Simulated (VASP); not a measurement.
# YNiC2 (Amm2) in VASP: notebook

The runs below take YNiC2 through single point, with r2SCAN.

All numbers are computed with VASP 6.6.1; they aren't measurements. Logs are shortened: lines on timing, memory, paths and dates and some standing lists are left out, and cuts for length are marked.

### 1 The cell of the first run

Symmetry: Amm2, No. 38, orthorhombic system. Conventional cell: a = 3.612 Å, b = 4.484 Å, c = 5.980 Å, α = 90.00°, β = 90.00°, γ = 90.00°. Y (site symmetry mm2) has 12 C at 2.64 to 3.64 Å and 6 Ni at 2.95 Å and 6 Y at 3.61 to 3.74 Å within 3.8 Å. Ni (site symmetry mm2) has 4 C at 1.93 to 1.97 Å within 2.6 Å. Within 1.8 Å of C (site symmetry m) lie 1 C at 1.37 Å.

### 2 Single point, r2SCAN

POSCAR reads:

```
YNiC2
1.0
    3.6120721826      0.0000000000      0.0000000000
    0.0000000000      2.2421751927      2.9897643227
    0.0000000000     -2.2421751927      2.9897643227
Y Ni C
1 1 2
Direct
    0.0000000000      0.0032978619      0.0032978619
    0.5000000000      0.6131454591      0.6131454591
    0.5000000000      0.4556335207      0.1509231584
    0.5000000000      0.1509231584      0.4556335207
```

INCAR.step1 reads:

```
ALGO = Normal ; EDIFF = 1E-4
ENCUT = 520 ; GGA = PE
ISMEAR = 0 ; LASPH = T
LCHARG = F ; LREAL = F
LWAVE = T ; NBANDS = 22
NELM = 100 ; PREC = Accurate
SIGMA = 0.1
```

INCAR.step2 reads:

```
ALGO = Normal ; EDIFF = 1E-6
ENCUT = 520 ; ISIF = 2
ISMEAR = 0 ; ISTART = 1
LASPH = T ; LCHARG = F
LMIXTAU = T ; LREAL = F
LWAVE = F ; METAGGA = R2SCAN
NBANDS = 22 ; NELM = 100
PREC = Accurate ; SIGMA = 0.1
```

KPOINTS reads:

```
k-points
0
Gamma
  12 12 12
```

Potentials or basis: VASP PAW PBE potentials, release 64 (Y_sv, Ni, C).

Run with:

```console
$ cat potpaw_PBE.64/Y_sv/POTCAR potpaw_PBE.64/Ni/POTCAR potpaw_PBE.64/C/POTCAR > POTCAR
$ cp INCAR.step1 INCAR
$ mpirun -np 1 vasp_std > vasp.out
$ cp INCAR.step2 INCAR
$ mpirun -np 1 vasp_std > vasp.out
```

OUTCAR:

```text
EDIFF = 1E-6
   ENCUT = 520
   ISIF = 2
   ISMEAR = 0
   ISTART = 1
   LASPH = T
   LREAL = F
   METAGGA = R2SCAN
   NELM = 100
   PREC = Accurate

 ion  position               nearest neighbor table
   1  0.000  0.003  0.003-   3 2.64   4 2.64   3 2.64   4 2.64   4 2.67   3 2.67   4 2.67   3 2.67
                             2 2.95   2 2.95   2 2.95   2 2.95   2 2.95   2 2.95
   2  0.500  0.613  0.613-   4 1.93   3 1.93   3 1.97   4 1.97   1 2.95   1 2.95   1 2.95   1 2.95
                             1 2.95   1 2.95
   3  0.500  0.456  0.151-   4 1.37   2 1.93   2 1.97   1 2.64   1 2.64   1 2.67   1 2.67
   4  0.500  0.151  0.456-   3 1.37   2 1.93   2 1.97   1 2.64   1 2.64   1 2.67   1 2.67

  LATTYP: Found a base centered orthorhombic cell.
 ALAT       =     4.4843503854
 B/A-ratio  =     1.3334213724
 C/A-ratio  =     0.8054839324

  Lattice vectors:

 A1 = (   0.0000000000,   2.2421751927,  -2.9897643227)
 A2 = (   0.0000000000,   2.2421751927,   2.9897643227)
 A3 = (   3.6120721826,   0.0000000000,   0.0000000000)

Analysis of symmetry for initial positions (statically):
=====================================================================
 Subroutine PRICEL returns:
 Original cell was already a primitive cell.

 Routine SETGRP: Setting up the symmetry group for a
 base centered orthorhombic supercell.

 Subroutine GETGRP returns: Found  4 space group operations
 (whereof  4 operations were pure point group operations)
 out of a pool of  8 trial point group operations.

The static configuration has the point symmetry C_2v.

Analysis of symmetry for dynamics (positions and initial velocities):
=====================================================================
 Subroutine PRICEL returns:
 Original cell was already a primitive cell.

 Routine SETGRP: Setting up the symmetry group for a
 base centered orthorhombic supercell.

 Subroutine GETGRP returns: Found  4 space group operations
 (whereof  4 operations were pure point group operations)
 out of a pool of  8 trial point group operations.

The dynamic configuration has the point symmetry C_2v.

 Subroutine INISYM returns: Found  4 space group operations
 (whereof  4 operations are pure point group operations),
 and found     1 'primitive' translations

----------------------------------------------------------------------------------------
[... 96 lines left out ...]
   NELM   =    100;   NELMIN=  2; NELMDL=  0     # of ELM steps
   EDIFF  = 0.1E-05   stopping-criterion for ELM
   LREAL  =      F    real-space projection
   EDIFFG = 0.1E-04   stopping-criterion for IOM
   NSW    =      0    number of steps for IOM
   IBRION =     -1    ionic relax: 0-MD 1-quasi-New 2-CG
   NFREE  =      0    steps in history (QN), initial steepest desc. (CG)
   ISIF   =      2    stress and relaxation
   ISYM   =      2    0-nonsym 1-usesym 2-fastsym
   POTIM  = 0.5000    time-step for ionic-motion
   TEBEG  =    0.0;   TEEND  =   0.0 temperature during run
   PSTRESS=    0.0 pullay stress
   NELECT =      29.0000    total number of electrons
   NUPDOWN=      -1.0000    fix difference up-down
   EMIN   =  10.00;   EMAX   =-10.00  energy-range for DOS
   EFERMI =   0.00;   METHOD = LEGACY
   ISMEAR =     0;   SIGMA  =   0.10  broadening in eV -4-tet -1-fermi 0-gaus
   EFERMI_NEDOS =   21; number of points for ismear=-14 and -15
   IALGO  =     38    algorithm
   IMIX   =      4    mixing-type and parameters
     AMIX     =   0.40;   BMIX     =  1.00
     AMIX_MAG =   1.60;   BMIX_MAG =  1.00
  volume/ion in A,a.u.               =      12.11        81.70
  Fermi-wavevector in a.u.,A,eV,Ry     =   1.379886  2.607606 25.906652  1.904085
  Thomas-Fermi vector in A             =   2.504814
   LORBIT       =      0    0 simple, 1 ext, 2 COOP (PROOUT), +10 PAW based schemes
   METAGGA = R2SCAN    functional components
   LHFCALC =     F    Hartree Fock is set to
   AEXX    =    0.0000 exact exchange contribution
   IVDW    =     0    specifies the selected vdW correction
   LEPSILON=     F    determine dielectric tensor
   LRPA    =     F    only Hartree local field effects (RPA)
 non-spin polarized calculation
 Gauss-broadening in eV      SIGMA  =   0.10
  energy-cutoff  :      520.00
  volume of cell :       48.43
 maximum number of plane-waves:      1328
 NGX is ok and might be reduce to    28
   NGX = 13   NGY = 13   NGZ = 13

 number of electron      29.0000001 magnetization

 Free energy of the ion-electron system (eV)
  ---------------------------------------------------
  ext. energy  EPLUGINS =         0.00000000
  ---------------------------------------------------
  free energy    TOTEN  =       -53.90194309 eV

  energy without entropy =      -53.89611798  energy(sigma->0) =      -53.89903053

 E-fermi :   7.0033     XC(G=0): -12.4754

 val. band max:        6.9975738058   @ k =   0.1667  -0.3333   0.2500
 cond. band min:       7.0078442873   @ k =   0.1667  -0.4167   0.0833
 fundamental gap:      0.0102704815
 Fermi energy:         7.0033098416

 k-point     1 :       0.0000    0.0000    0.0000
  band No.  band energies     occupation
      1     -37.2271      2.00000
      2     -16.5860      2.00000
      3     -16.5157      2.00000
      4     -16.4787      2.00000
      5      -9.9754      2.00000
      6      -2.0137      2.00000
[... 589 lines left out ...]
     21      12.9492      0.00000
     22      13.4587      0.00000

 [... further k-points ...]

------------------------ aborting loop because EDIFF is reached ----------------------------------------

  FORCE on cell =-STRESS in cart. coord.  units (eV):
  Direction    XX          YY          ZZ          XY          YZ          ZX
  --------------------------------------------------------------------------------------
  -------------------------------------------------------------------------------------
  Total       -0.0400507      0.2304022      0.1677059      0.0000000      0.0000000      0.0000000
  in kB       -1.3250353      7.6226207      5.5483775      0.0000000      0.0000000      0.0000000
  external PRESSURE =       3.9486543 kB  Pullay stress =       0.0000000 kB

 VOLUME and BASIS-vectors are now :
 -----------------------------------------------------------------------------
  energy-cutoff  :      520.00
  volume of cell :       48.43
      direct lattice vectors                 reciprocal lattice vectors
     3.612072183  0.000000000  0.000000000     0.276849395  0.000000000  0.000000000
     0.000000000  2.242175193  2.989764323     0.000000000  0.222997740  0.167237262
     0.000000000 -2.242175193  2.989764323     0.000000000 -0.222997740  0.167237262

 POSITION                                       TOTAL-FORCE (eV/Angst)
 -----------------------------------------------------------------------------------
      0.00000      0.00000      0.01972         0.000000      0.000000     -0.005062
      1.80604      0.00000      3.66632         0.000000      0.000000      0.054440
      1.80604      0.68321      1.81346         0.000000      0.078518     -0.024689
      1.80604     -0.68321      1.81346         0.000000     -0.078518     -0.024689
 -----------------------------------------------------------------------------------
    total drift:                                0.000000      0.000000     -0.008260

  FREE ENERGIE OF THE ION-ELECTRON SYSTEM (eV)
  ---------------------------------------------------
  free  energy   TOTEN  =       -53.9019430890 eV

  energy  without entropy=      -53.8961179784  energy(sigma->0) =      -53.89903053
```

OUTCAR.step1:

```text
EDIFF = 1E-4
   ENCUT = 520
   GGA = PE
   ISMEAR = 0
[... 833 lines left out ...]
      0.00000      0.00000      0.01972         0.000000      0.000000     -0.024640
      1.80604      0.00000      3.66632         0.000000      0.000000      0.181111
      1.80604      0.68321      1.81346         0.000000      0.192168     -0.078236
      1.80604     -0.68321      1.81346         0.000000     -0.192168     -0.078236
 -----------------------------------------------------------------------------------
    total drift:                                0.000000      0.000000     -0.005079

  FREE ENERGIE OF THE ION-ELECTRON SYSTEM (eV)
  ---------------------------------------------------
  free  energy   TOTEN  =       -31.7244324177 eV

  energy  without entropy=      -31.7179929966  energy(sigma->0) =      -31.72121271
```

OSZICAR.step1:

```text
N       E                     dE             d eps       ncg     rms          rms(c)
DAV:   1     0.175152541025E+03    0.17515E+03   -0.14069E+04 13244   0.145E+03
DAV:   2    -0.218269662623E+02   -0.19698E+03   -0.18484E+03 14120   0.335E+02
DAV:   3    -0.374931749690E+02   -0.15666E+02   -0.15156E+02 16562   0.900E+01
DAV:   4    -0.381905527250E+02   -0.69738E+00   -0.69464E+00 18320   0.175E+01
DAV:   5    -0.382102663303E+02   -0.19714E-01   -0.19701E-01 17640   0.272E+00    0.378E+01
DAV:   6    -0.450159037267E+02   -0.68056E+01   -0.19487E+02 17136   0.158E+02    0.420E+01
DAV:   7    -0.318080039403E+02    0.13208E+02   -0.30472E+01 16000   0.996E+01    0.185E+01
DAV:   8    -0.320565994408E+02   -0.24860E+00   -0.11038E+01 21468   0.381E+01    0.162E+01
DAV:   9    -0.319309894987E+02    0.12561E+00   -0.64058E+00 17516   0.311E+01    0.539E+00
DAV:  10    -0.317352274065E+02    0.19576E+00   -0.70291E-01 19184   0.117E+01    0.187E+00
DAV:  11    -0.317258818226E+02    0.93456E-02   -0.66831E-02 19562   0.250E+00    0.112E+00
DAV:  12    -0.317244664248E+02    0.14154E-02   -0.82148E-03 21000   0.921E-01    0.295E-01
DAV:  13    -0.317244324177E+02    0.34007E-04   -0.43302E-04 14862   0.150E-01
   1 F= -.31724432E+02 E0= -.31721213E+02  d E =-.643942E-02
```

It took 17 min on 1 thread of Intel Xeon Platinum 8375C at 2.90GHz (Ice Lake), shared host; peak memory 0.48 GiB.

What came out:

```yaml
Free_energy: -53.9019 eV
Pressure: 0.4 GPa
Largest_force: 0.082 eV/Å
Band_gap_on_the_k_mesh: zero (an odd number of electrons rules out a gap without spin polarisation)
```

Forces on the atoms (eV/Å):
```
Y    0.000  0.000 -0.005
Ni   0.000  0.000  0.054
C    0.000  0.079 -0.025
C    0.000 -0.079 -0.025
```

Levels at points of the mesh, in eV from the Fermi level:
```
           k point  band 11  band 12  band 13  band 14  band 15  band 16  band 17  band 18
(0.00, 0.00, 0.00)    -2.85    -2.55    -2.16    -1.37     0.45     0.58     1.96     3.77
(0.50, 0.00, 0.00)    -2.89    -2.76    -1.98    -0.87    -0.71     0.05     1.87     3.99
(0.00, 0.50, 0.00)    -3.10    -2.81    -2.21    -1.70     0.26     1.30     2.70     3.72
(0.50, 0.50, 0.00)    -2.89    -2.79    -2.02    -1.59    -1.09     2.58     2.94     4.68
(0.00, 0.50, 0.50)    -3.63    -3.36    -2.48    -1.34     1.40     1.88     2.99     3.99
(0.50, 0.50, 0.50)    -3.35    -2.47    -1.89    -1.74    -0.75     1.95     4.58     5.14
```

Caveat: the PAW data sets were made with another functional, which shifts forces and pressure a little; an odd number of electrons without spin polarisation forces a metal; a magnetic or distorted state may lie lower. Spin polarisation is off, so any magnetic state and its effect on volume and gap are missing.

### 3 Single point, r2SCAN

POSCAR reads:

```
YNiC2
1.0
    3.6105177600      0.0000000000      0.0000000000
    0.0000000000      2.2427958100      2.9912346600
    0.0000000000     -2.2427958100      2.9912346600
Y Ni C
1 1 2
Direct
    0.0000000000      0.0031364700      0.0031364700
    0.5000000000      0.6134320900      0.6134320900
    0.5000000000      0.4558403800      0.1505910600
    0.5000000000      0.1505910600      0.4558403800
```

INCAR.step1 reads:

```
  PREC = Accurate
  ENCUT = 520
  ISMEAR = 0
  SIGMA = 0.1
  LREAL = False
  LASPH = True
  NELM = 100
  NBANDS = 22
  GGA = PE
  ALGO = Normal
  EDIFF = 1E-4
  LWAVE = True
  LCHARG = False
```

INCAR.step2 reads:

```
  PREC = Accurate
  ENCUT = 520
  EDIFF = 1E-7
  ISMEAR = 0
  SIGMA = 0.1
  LREAL = False
  LASPH = True
  NELM = 100
  ALGO = Normal
  ISIF = 2
  LWAVE = False
  LCHARG = True
  METAGGA = R2SCAN
  LMIXTAU = True
  LELF = True
  LVHAR = True
  NBANDS = 22
  ISTART = 1
```

KPOINTS reads:

```
Automatic mesh
0
Gamma
  6 6 6
```

Potentials or basis: VASP PAW PBE potentials, release 64 (Y_sv, Ni, C).

Run with:

```console
$ cat potpaw_PBE.64/Y_sv/POTCAR potpaw_PBE.64/Ni/POTCAR potpaw_PBE.64/C/POTCAR > POTCAR
$ cp INCAR.step1 INCAR
$ mpirun -np 1 vasp_std > vasp.out
$ cp INCAR.step2 INCAR
$ mpirun -np 1 vasp_std > vasp.out
```

Wall time 3.9 min (1 thread of Intel Xeon Platinum 8375C at 2.90GHz (Ice Lake), shared host); peak memory 0.22 GiB.

The run converged. Its results:

| Property | Result |
| --- | --- |
| Free energy | -53.8981 eV |
| Pressure | 0.1 GPa |
| Largest force | 0.069 eV/Å |
| Band gap on the k mesh | zero (an odd number of electrons rules out a gap without spin polarisation) |

Forces in eV/Å, atoms in the order of the input:
```
Y    0.000  0.000  0.011
Ni   0.000  0.000 -0.038
C    0.000 -0.068  0.013
C    0.000  0.068  0.013
```

Stress tensor (GPa, compression positive):
```
-0.29  0.00  0.00
 0.00  0.41  0.00
 0.00  0.00  0.30
```

Levels at points of the mesh, in eV from the Fermi level:
| k point | band 12 | band 13 | band 14 | band 15 | band 16 | band 17 |
| --- | --- | --- | --- | --- | --- | --- |
| (0.00, 0.00, 0.00) | -2.56 | -2.17 | -1.37 | 0.44 | 0.58 | 1.95 |
| (0.50, 0.00, 0.00) | -2.77 | -1.98 | -0.87 | -0.71 | 0.04 | 1.88 |
| (0.00, 0.50, 0.00) | -2.81 | -2.21 | -1.71 | 0.26 | 1.30 | 2.70 |
| (0.50, 0.50, 0.00) | -2.78 | -2.02 | -1.59 | -1.10 | 2.57 | 2.93 |
| (0.00, 0.50, 0.50) | -3.36 | -2.48 | -1.34 | 1.40 | 1.89 | 2.97 |
| (0.50, 0.50, 0.50) | -2.47 | -1.89 | -1.74 | -0.75 | 1.93 | 4.55 |

Caveat: the PAW data sets were made with another functional, which shifts forces and pressure a little; an odd number of electrons without spin polarisation forces a metal; a magnetic or distorted state may lie lower. Spin polarisation is off, so any magnetic state and its effect on volume and gap are missing.

The gap in the log of VASP goes by the Fermi energy; the results here count the filled bands.